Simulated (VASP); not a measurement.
# Cd, energy along a vibration (SMASS = -2): which settings are enough?

Cd, Fm-3m (no. 225), atoms displaced along the mode, 2 atoms in the cell. R2SCAN, energy along a line of displacements; PAW potentials Cd (PBE set). VASP 6.6.1.

Wanted: harmonic frequency within 1 %.

Space group without the displacement: Fm-3m (no. 225); Mode: longitudinal mode at X; Step along the mode (Å): 0.02.

POSCAR:
```
Cd
1.0
    2.2181497500      2.2181497500      0.0000000000
   -2.2181497500      2.2181497500      0.0000000000
    0.0000000000      0.0000000000      4.4362995000
Cd
2
Direct
    0.0000000000      0.0000000000     -0.0090165238
    0.5000000000      0.5000000000      0.5090165238

    0.0000000000   0.0000000000   0.0100000000
    0.0000000000   0.0000000000  -0.0100000000
```

## k mesh

| k mesh | Harmonic frequency (THz) |
|---|---|
| 3 × 3 × 2 | 4.169 |
| 4 × 4 × 3 | 3.072 |
| 5 × 5 × 4 | 3.802 |
| 6 × 6 × 5 | 3.667 |
| 8 × 8 × 6 | 3.644 |
| 10 × 10 × 7 | 3.57 |
| 12 × 12 × 9 (reference) | 3.405 |

Chosen: 12 × 12 × 9; the next looser run is off by more than half of the tolerance, so convergence isn't shown beyond this value.

The chosen settings are those of the reference run.

## The input

INCAR:
```
SYSTEM = Cd
METAGGA = R2SCAN
LMIXTAU = .True.
PREC = Accurate
ENCUT = 360
EDIFF = 1E-7
ALGO = Normal
LREAL = .False.
LASPH = .True.
ISMEAR = 1
SIGMA = 0.15
ISYM = 0
LWAVE = .False.
LCHARG = .False.
IBRION = 0
SMASS = -2
POTIM = 1
NSW = 9
NELMIN = 4
IWAVPR = 11
KPAR = 2
```

KPOINTS:
```
Automatic mesh
0
Gamma
  12 12 9
  0 0 0
```

Commands:
```
cat potpaw_PBE.64/Cd/POTCAR > POTCAR
mpirun -np 2 vasp_std > vasp.out
```

Limits: NELMIN = 4 forces that many electronic steps, so a loose EDIFF looks better here than it is.

The chosen input took VASP 6.6.1 2282 s on 2 cores (Intel Xeon Platinum 8259CL @ 2.50GHz (Skylake/Cascade Lake)), a shared host.

## An input that fails: electronic threshold far too loose

It runs to its end, but against the unchanged starting input it is off by 51 % in the harmonic frequency.

Changes against the starting input:
```
- EDIFF = 1e-07
- NELMIN = 4
+ EDIFF = 0.1
```
